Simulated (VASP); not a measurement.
CoOs, 4 atoms in the cell. The typed cell holds 4 atoms: a = 2.671 Å, b = 4.627 Å, c = 4.907 Å, α = 118.13°, β = 105.79°, γ = 90.00°. The cell comes from a database or a generator and needn't be the stable form of this composition. The cell isn't the ideal one: all atoms moved at random, sigma 0.1 Å a component.

```yaml
Program: VASP 6.6.1
Task: single point
Functional: PBE
Potentials_or_basis: VASP PAW PBE potentials, release 64 (Co, Os)
Cutoff: 520 eV
k_mesh: 10 × 7 × 7
Occupations: fermi-dirac, width 0.05 eV
Spin: collinear spin, ferromagnetic start
Starting_moments: "[2.0, 2.0, 1.0, 1.0] μB"
Further_INCAR_settings: ALGO = Normal; EDIFF = 1e-07; NBANDS = 29
```

Potentials or basis: VASP PAW PBE potentials, release 64 (Co, Os).

Run with:

```sh
$ cat potpaw_PBE.64/Co/POTCAR potpaw_PBE.64/Os/POTCAR > POTCAR
$ mpirun -np 1 vasp_std > vasp.out
```

Hardware: 1 thread of Intel(R) Xeon(R) Platinum 8488C (Sapphire Rapids) (shared host).

**Question.** Estimate the wall time of this run.

**Answer.** Wall time 10 min on 1 thread of Intel(R) Xeon(R) Platinum 8488C (Sapphire Rapids), with other jobs on the host, peak memory 0.59 GiB. Counts: scf iterations 19, k points 246.
